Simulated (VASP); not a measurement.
# LiMnPO4 (Pnma) in VASP: electric field gradients with PBEsol+U

Aim: the electric field gradients of LiMnPO4 with PBEsol+U.

All numbers are computed with VASP 6.6.1; they aren't measurements. Logs are shortened: lines on timing, memory, paths and dates and some standing lists are left out, and cuts for length are marked.

### Step 1. The cell of the first run

Symmetry: Pnma, No. 62, orthorhombic system. The conventional cell has a = 10.460 Å, b = 6.100 Å, c = 4.744 Å, α = 90.00°, β = 90.00°, γ = 90.00°. Li (site symmetry -1) has 6 O at 2.11 to 2.22 Å and 2 P at 2.65 Å within 2.8 Å. Within 2.9 Å of Mn (site symmetry m) lie 6 O at 2.13 to 2.28 Å and 1 P at 2.86 Å. P (site symmetry m) has 4 O at 1.53 to 1.55 Å within 2.0 Å. O (site symmetry m) has 1 P at 1.54 Å within 2.1 Å. O (site symmetry m) has 1 P at 1.53 Å within 2.0 Å. Within 2.3 Å of O (site symmetry 1) lie 1 P at 1.55 Å and 2 Mn at 2.13 to 2.28 Å and 1 Li at 2.16 Å.

### Step 2. Electric field gradients, PBEsol+U, collinear spin, ferromagnetic start

INCAR reads:

```
SYSTEM = LiMnPO4
  PREC = Accurate
  ENCUT = 520
  EDIFF = 1E-8
  ISMEAR = -1
  SIGMA = 0.02
  LREAL = Auto
  LASPH = .TRUE.
  NELM = 150
  ALGO = Normal
  ISIF = 2
  LWAVE = .FALSE.
  LCHARG = .FALSE.
  ISPIN = 2
  MAGMOM = 0 0 0 0 5 5 5 5 0 0 0 0 0 0 0 0 0 0 0 0 0 0 0 0 0 0 0 0
  LORBIT = 11
  LMAXMIX = 4
  LDAU = .TRUE.
  LDAUTYPE = 2
  LDAUL = -1 2 -1 -1
  LDAUU = 0 3.9 0 0
  LDAUJ = 0 0 0 0
  LDAUPRINT = 1
  GGA = PS
  LEFG = .TRUE.
  NBANDS = 114
  KPAR = 4
```

KPOINTS reads:

```
Automatic mesh
0
G
  2 3 4
  0 0 0
```

POSCAR reads:

```
LiMnPO4
1.0
   10.4600000000      0.0000000000      0.0000000000
    0.0000000000      6.1000000000      0.0000000000
    0.0000000000      0.0000000000      4.7440000000
Li Mn P O
4 4 4 16
Direct
    0.0000000000      0.0000000000      0.0000000000
    0.5000000000      0.0000000000      0.5000000000
    0.0000000000      0.5000000000      0.0000000000
    0.5000000000      0.5000000000      0.5000000000
    0.7183000000      0.2500000000      0.9719000000
    0.7817000000      0.7500000000      0.4719000000
    0.2817000000      0.7500000000      0.0281000000
    0.2183000000      0.2500000000      0.5281000000
    0.9077000000      0.2500000000      0.4081000000
    0.5923000000      0.7500000000      0.9081000000
    0.0923000000      0.7500000000      0.5919000000
    0.4077000000      0.2500000000      0.0919000000
    0.9032000000      0.2500000000      0.7336000000
    0.5968000000      0.7500000000      0.2336000000
    0.0968000000      0.7500000000      0.2664000000
    0.4032000000      0.2500000000      0.7664000000
    0.5439000000      0.2500000000      0.2073000000
    0.9561000000      0.7500000000      0.7073000000
    0.4561000000      0.7500000000      0.7927000000
    0.0439000000      0.2500000000      0.2927000000
    0.8391000000      0.0492000000      0.2781000000
    0.6609000000      0.9508000000      0.7781000000
    0.1609000000      0.5492000000      0.7219000000
    0.3391000000      0.4508000000      0.2219000000
    0.1609000000      0.9508000000      0.7219000000
    0.3391000000      0.0492000000      0.2219000000
    0.8391000000      0.4508000000      0.2781000000
    0.6609000000      0.5492000000      0.7781000000
```

Potentials or basis: VASP PAW PBE potentials, release 64 (Li_sv, Mn_pv, P, O).

On the command line:

```console
cat potpaw_PBE.64/Li_sv/POTCAR potpaw_PBE.64/Mn_pv/POTCAR potpaw_PBE.64/P/POTCAR potpaw_PBE.64/O/POTCAR > POTCAR
mpirun -np 4 vasp_std > vasp.out
```

OUTCAR:

```text
SYSTEM = LiMnPO4
   PREC = Accurate
   ENCUT = 520
   EDIFF = 1E-8
   ISMEAR = -1
   LREAL = Auto
   LASPH = .TRUE.
   NELM = 150
   ISIF = 2
   ISPIN = 2
   LORBIT = 11
   GGA = PS

 ion  position               nearest neighbor table
   1  0.000  0.000  0.000-  18 2.11  20 2.11  21 2.16  25 2.16  13 2.22  15 2.22   9 2.65  11 2.65

   2  0.500  0.000  0.500-  19 2.11  17 2.11  22 2.16  26 2.16  14 2.22  16 2.22  10 2.65  12 2.65

   3  0.000  0.500  0.000-  18 2.11  20 2.11  23 2.16  27 2.16  13 2.22  15 2.22   9 2.65  11 2.65
[... 13 lines left out ...]
  15  0.097  0.750  0.266-  11 1.54   3 2.22   1 2.22   7 2.24
  16  0.403  0.250  0.766-  12 1.54   4 2.22   2 2.22   8 2.24
  17  0.544  0.250  0.207-  12 1.53   4 2.11   2 2.11   5 2.14
  18  0.956  0.750  0.707-  11 1.53   3 2.11   1 2.11   6 2.14
[... 8 lines left out ...]
  27  0.839  0.451  0.278-   9 1.55   6 2.13   3 2.16   5 2.28
  28  0.661  0.549  0.778-  10 1.55   5 2.13   4 2.16   6 2.28

  LATTYP: Found a simple orthorhombic cell.
 ALAT       =     4.7440000000
 B/A-ratio  =     1.2858347386
 C/A-ratio  =     2.2048903879

  Lattice vectors:

 A1 = (   0.0000000000,   0.0000000000,  -4.7440000000)
 A2 = (   0.0000000000,   6.1000000000,   0.0000000000)
 A3 = (  10.4600000000,   0.0000000000,   0.0000000000)

Analysis of symmetry for initial positions (statically):
=====================================================================
 Subroutine PRICEL returns:
 Original cell was already a primitive cell.

 Routine SETGRP: Setting up the symmetry group for a
 simple orthorhombic supercell.

 Subroutine GETGRP returns: Found  8 space group operations
 (whereof  2 operations were pure point group operations)
 out of a pool of  8 trial point group operations.

The static configuration has the point symmetry S_2 .
 The point group associated with its full space group is D_2h.

Analysis of symmetry for dynamics (positions and initial velocities):
=====================================================================
 Subroutine PRICEL returns:
 Original cell was already a primitive cell.

 Routine SETGRP: Setting up the symmetry group for a
 simple orthorhombic supercell.

 Subroutine GETGRP returns: Found  8 space group operations
 (whereof  2 operations were pure point group operations)
 out of a pool of  8 trial point group operations.

The dynamic configuration has the point symmetry S_2 .
 The point group associated with its full space group is D_2h.

Analysis of structural, dynamic, and magnetic symmetry:
=====================================================================
 Subroutine PRICEL returns:
 Original cell was already a primitive cell.

 Routine SETGRP: Setting up the symmetry group for a
 simple orthorhombic supercell.

 Subroutine GETGRP returns: Found  8 space group operations
 (whereof  2 operations were pure point group operations)
 out of a pool of  8 trial point group operations.

The overall configuration has the point symmetry S_2 .
 The point group associated with its full space group is D_2h.

 Subroutine INISYM returns: Found  8 space group operations
 (whereof  2 operations are pure point group operations),
 and found     1 'primitive' translations

----------------------------------------------------------------------------------------

                                     Primitive cell

  volume of cell :     302.6957

  direct lattice vectors                    reciprocal lattice vectors
    10.460000000  0.000000000  0.000000000     0.095602294  0.000000000  0.000000000
     0.000000000  6.100000000  0.000000000     0.000000000  0.163934426  0.000000000
     0.000000000  0.000000000  4.744000000     0.000000000  0.000000000  0.210792580

  length of vectors
    10.460000000  6.100000000  4.744000000     0.095602294  0.163934426  0.210792580

  position of ions in fractional coordinates (direct lattice)
     0.000000000  0.000000000  0.000000000
     0.500000000  0.000000000  0.500000000
     0.000000000  0.500000000  0.000000000
     0.500000000  0.500000000  0.500000000
     0.718300000  0.250000000  0.971900000
     0.781700000  0.750000000  0.471900000
[... 20 lines left out ...]
     0.839100000  0.450800000  0.278100000
     0.660900000  0.549200000  0.778100000

[... 270 lines left out ...]

  energy without entropy =     -209.02046341  energy(sigma->0) =     -209.02046341

 E-fermi :   4.2465     XC(G=0): -10.4751

 val. band max:        3.7297942497   @ k =   0.0000   0.0000   0.0000
 cond. band min:       7.1948166831   @ k =   0.0000   0.0000   0.0000
 fundamental gap:      3.4650224335
 Fermi energy:         4.2464764419

 spin component 1

 k-point     1 :       0.0000    0.0000    0.0000
  band No.  band energies     occupation
      1     -45.0344      1.00000
      2     -45.0344      1.00000
      3     -45.0327      1.00000
      4     -45.0327      1.00000
      5     -44.9303      1.00000
      6     -44.9303      1.00000
[... 1249 lines left out ...]
    101       9.6887      0.00000
    102       9.6887      0.00000
 Fermi energy:         4.2464764419

 spin component 2

 k-point     1 :       0.0000    0.0000    0.0000
  band No.  band energies     occupation
      1     -40.0988      1.00000
      2     -40.0988      1.00000
      3     -40.0960      1.00000
      4     -40.0960      1.00000
      5     -39.9821      1.00000
      6     -39.9819      1.00000
[... 1249 lines left out ...]
    101      10.2989      0.00000
    102      10.2989      0.00000
 [bands above 102 left out]

------------------------ aborting loop because EDIFF is reached ----------------------------------------

  FORCE on cell =-STRESS in cart. coord.  units (eV):
  Direction    XX          YY          ZZ          XY          YZ          ZX
  --------------------------------------------------------------------------------------
  -------------------------------------------------------------------------------------
  Total        6.0138836      4.4841239     -0.4213313      0.0000000      0.0000000      0.0000000
  in kB       31.8316685     23.7346039     -2.2301193      0.0000000      0.0000000      0.0000000
  external PRESSURE =      17.7787177 kB  Pullay stress =       0.0000000 kB

 VOLUME and BASIS-vectors are now :
 -----------------------------------------------------------------------------
  energy-cutoff  :      520.00
  volume of cell :      302.70
      direct lattice vectors                 reciprocal lattice vectors
    10.460000000  0.000000000  0.000000000     0.095602294  0.000000000  0.000000000
     0.000000000  6.100000000  0.000000000     0.000000000  0.163934426  0.000000000
     0.000000000  0.000000000  4.744000000     0.000000000  0.000000000  0.210792580

 POSITION                                       TOTAL-FORCE (eV/Angst)
 -----------------------------------------------------------------------------------
      0.00000      0.00000      0.00000         0.000000     -0.000000     -0.000000
      5.23000      0.00000      2.37200         0.000000     -0.000000     -0.000000
      0.00000      3.05000      0.00000         0.000000     -0.000000     -0.000000
      5.23000      3.05000      2.37200         0.000000     -0.000000     -0.000000
      7.51342      1.52500      4.61069         0.101581     -0.000000     -0.016821
      8.17658      4.57500      2.23869        -0.101581     -0.000000     -0.016821
[... 20 lines left out ...]
      8.77699      2.74988      1.31931        -0.379152      0.546000     -0.334683
      6.91301      3.35012      3.69131         0.379152     -0.546000     -0.334683
 -----------------------------------------------------------------------------------
    total drift:                                0.000000     -0.000000      0.000000

  FREE ENERGIE OF THE ION-ELECTRON SYSTEM (eV)
  ---------------------------------------------------
  free  energy   TOTEN  =      -209.0204634084 eV

  energy  without entropy=     -209.0204634084  energy(sigma->0) =     -209.02046341

 Electric field gradients (V/A^2)
---------------------------------------------------------------------
 ion       V_xx      V_yy      V_zz      V_xy      V_xz      V_yz
---------------------------------------------------------------------
   1      -0.088     0.201    -0.113    -0.151    -0.495     0.146
   2      -0.088     0.201    -0.113    -0.151     0.495    -0.146
   3      -0.088     0.201    -0.113     0.151    -0.495    -0.146
   4      -0.088     0.201    -0.113     0.151     0.495     0.146
   5     -10.076   -20.845    30.921    -0.000    11.081    -0.000
   6     -10.076   -20.845    30.921     0.000   -11.081     0.000
[... 20 lines left out ...]
  27     -21.781    38.457   -16.676   -40.772    27.714   -27.991
  28     -21.781    38.457   -16.676   -40.772   -27.714    27.991
---------------------------------------------------------------------

 Electric field gradients after diagonalization (V/A^2)
 (convention: |V_zz| > |V_xx| > |V_yy|)
----------------------------------------------------------------------
 ion       V_xx      V_yy      V_zz     asymmetry (V_yy - V_xx)/ V_zz
----------------------------------------------------------------------
   1       0.530     0.066    -0.596       0.778
   2       0.530     0.066    -0.596       0.778
   3       0.530     0.066    -0.596       0.778
   4       0.530     0.066    -0.596       0.778
   5     -20.845   -12.880    33.725       0.236
   6     -20.845   -12.880    33.725       0.236
[... 20 lines left out ...]
  27     -49.682   -24.942    74.625       0.332
  28     -49.682   -24.942    74.625       0.332
----------------------------------------------------------------------

           NMR quadrupolar parameters

 Cq : quadrupolar parameter    Cq=e*Q*V_zz/h
 eta: asymmetry parameters     (V_yy - V_xx)/ V_zz
 Q  : nuclear electric quadrupole moment in mb (millibarn)
----------------------------------------------------------------------
 ion       Cq(MHz)       eta       Q (mb)
----------------------------------------------------------------------
   1      -0.001       0.778       1.000
   2      -0.001       0.778       1.000
   3      -0.001       0.778       1.000
   4      -0.001       0.778       1.000
   5       0.082       0.236       1.000
   6       0.082       0.236       1.000
[... 20 lines left out ...]
  27       0.180       0.332       1.000
  28       0.180       0.332       1.000
----------------------------------------------------------------------

 total charge

# of ion       s       p       d       tot
------------------------------------------
    1        2.012   0.047   0.000   2.058
    2        2.012   0.047   0.000   2.058
    3        2.012   0.047   0.000   2.058
    4        2.012   0.047   0.000   2.058
    5        0.182   6.165   4.937  11.284
    6        0.182   6.165   4.937  11.284
[... 20 lines left out ...]
   27        1.558   3.593   0.000   5.151
   28        1.558   3.593   0.000   5.151
--------------------------------------------------
tot         37.394  88.438  19.747 145.579

 magnetization (x)

# of ion       s       p       d       tot
------------------------------------------
    1        0.000   0.000   0.000   0.000
    2        0.000   0.000   0.000   0.000
    3        0.000   0.000   0.000   0.000
    4        0.000   0.000   0.000   0.000
    5        0.023   0.026   4.592   4.641
    6        0.023   0.026   4.592   4.641
[... 20 lines left out ...]
   27        0.006   0.028   0.000   0.034
   28        0.006   0.028   0.000   0.034
--------------------------------------------------
tot          0.182   0.489  18.370  19.041
```

It took 12 min on 4 MPI ranks of Intel Xeon Platinum 8259CL at 2.50GHz (Skylake/Cascade Lake), shared host; peak memory 0.83 GiB.

Results:

| Quantity | Value |
| --- | --- |
| Free energy | -209.0205 eV |
| Largest force | 1.333 eV/Å |
| Band gap on the k mesh | 3.46 eV |
| Net moment | 20.00 μB per cell |
| Site moments | Li +0.00; Mn +4.64; P +0.01; O +0.02, +0.03 (each value once) μB |
| Largest electric field gradient by atom | Li -0.6; Mn +33.7; P -10.8; O +82.8, +75.0, +74.6 (each value once) V/Å² |
| Valence electrons inside the program's atomic spheres | Li 2.06; Mn 11.28; P 2.46; O 5.12, 5.17, 5.15 (each value once) |

Forces in eV/Å, atoms in the order of the input:
```
Li   0.000  0.000  0.000
Li   0.000  0.000  0.000
Li   0.000  0.000  0.000
Li   0.000  0.000  0.000
Mn   0.102  0.000 -0.017
Mn  -0.102  0.000 -0.017
Mn  -0.102  0.000  0.017
Mn   0.102  0.000  0.017
P   -0.208  0.000  1.317
P    0.208  0.000  1.317
P    0.208  0.000 -1.317
P   -0.208  0.000 -1.317
O   -0.035  0.000 -0.145
O    0.035  0.000 -0.145
O    0.035  0.000  0.145
O   -0.035  0.000  0.145
O    0.996  0.000  0.472
O   -0.996  0.000  0.472
O   -0.996  0.000 -0.472
O    0.996  0.000 -0.472
O   -0.379 -0.546 -0.335
O    0.379  0.546 -0.335
O    0.379 -0.546  0.335
O   -0.379  0.546  0.335
O    0.379  0.546  0.335
O   -0.379 -0.546  0.335
O   -0.379  0.546 -0.335
O    0.379 -0.546 -0.335
```

Electric field gradients, principal values (V/Å²):
| atom | least | middle | greatest (by size) |
| --- | --- | --- | --- |
| 1 Li | 0.066 | 0.530 | -0.596 |
| 2 Li | 0.066 | 0.530 | -0.596 |
| 3 Li | 0.066 | 0.530 | -0.596 |
| 4 Li | 0.066 | 0.530 | -0.596 |
| 5 Mn | -12.880 | -20.845 | 33.725 |
| 6 Mn | -12.880 | -20.845 | 33.725 |
| 7 Mn | -12.880 | -20.845 | 33.725 |
| 8 Mn | -12.880 | -20.845 | 33.725 |
| 9 P | 1.430 | 9.372 | -10.801 |
| 10 P | 1.430 | 9.372 | -10.801 |
| 11 P | 1.430 | 9.372 | -10.801 |
| 12 P | 1.430 | 9.372 | -10.801 |
| 13 O | -28.221 | -54.621 | 82.842 |
| 14 O | -28.221 | -54.621 | 82.842 |
| 15 O | -28.221 | -54.621 | 82.842 |
| 16 O | -28.221 | -54.621 | 82.842 |
| 17 O | -25.168 | -49.797 | 74.965 |
| 18 O | -25.168 | -49.797 | 74.965 |
| 19 O | -25.168 | -49.797 | 74.965 |
| 20 O | -25.168 | -49.797 | 74.965 |
| 21 O | -24.942 | -49.682 | 74.625 |
| 22 O | -24.942 | -49.682 | 74.625 |
| 23 O | -24.942 | -49.682 | 74.625 |
| 24 O | -24.942 | -49.682 | 74.625 |
| 25 O | -24.942 | -49.682 | 74.625 |
| 26 O | -24.942 | -49.682 | 74.625 |
| 27 O | -24.942 | -49.682 | 74.625 |
| 28 O | -24.942 | -49.682 | 74.625 |

Eigenvalues of the final occupation matrices:
```
    site  spin  trace               eigenvalues
site 5 d     1   4.78  0.94 0.94 0.94 0.97 0.98
site 5 d     2   0.18  0.01 0.01 0.02 0.06 0.07
site 6 d     1   4.78  0.94 0.94 0.94 0.97 0.98
site 6 d     2   0.18  0.01 0.01 0.02 0.06 0.07
site 7 d     1   4.78  0.94 0.94 0.94 0.97 0.98
site 7 d     2   0.18  0.01 0.01 0.02 0.06 0.07
site 8 d     1   4.78  0.94 0.94 0.94 0.97 0.98
site 8 d     2   0.18  0.01 0.01 0.02 0.06 0.07
```

Caveat: the cutoff is under 1.25 times the usual one of these potentials, so pressure, stress and relaxed cells hold a basis-set (Pulay) error; without QUAD_EFG the Cq values of the log hold for a quadrupole moment of 1 mb, not for the nuclei; the PAW data sets were made with another functional, which shifts forces and pressure a little; the run started ferromagnetic, and an antiferromagnetic order may lie lower in energy. The state reached can hang on the start; a lower one may exist.
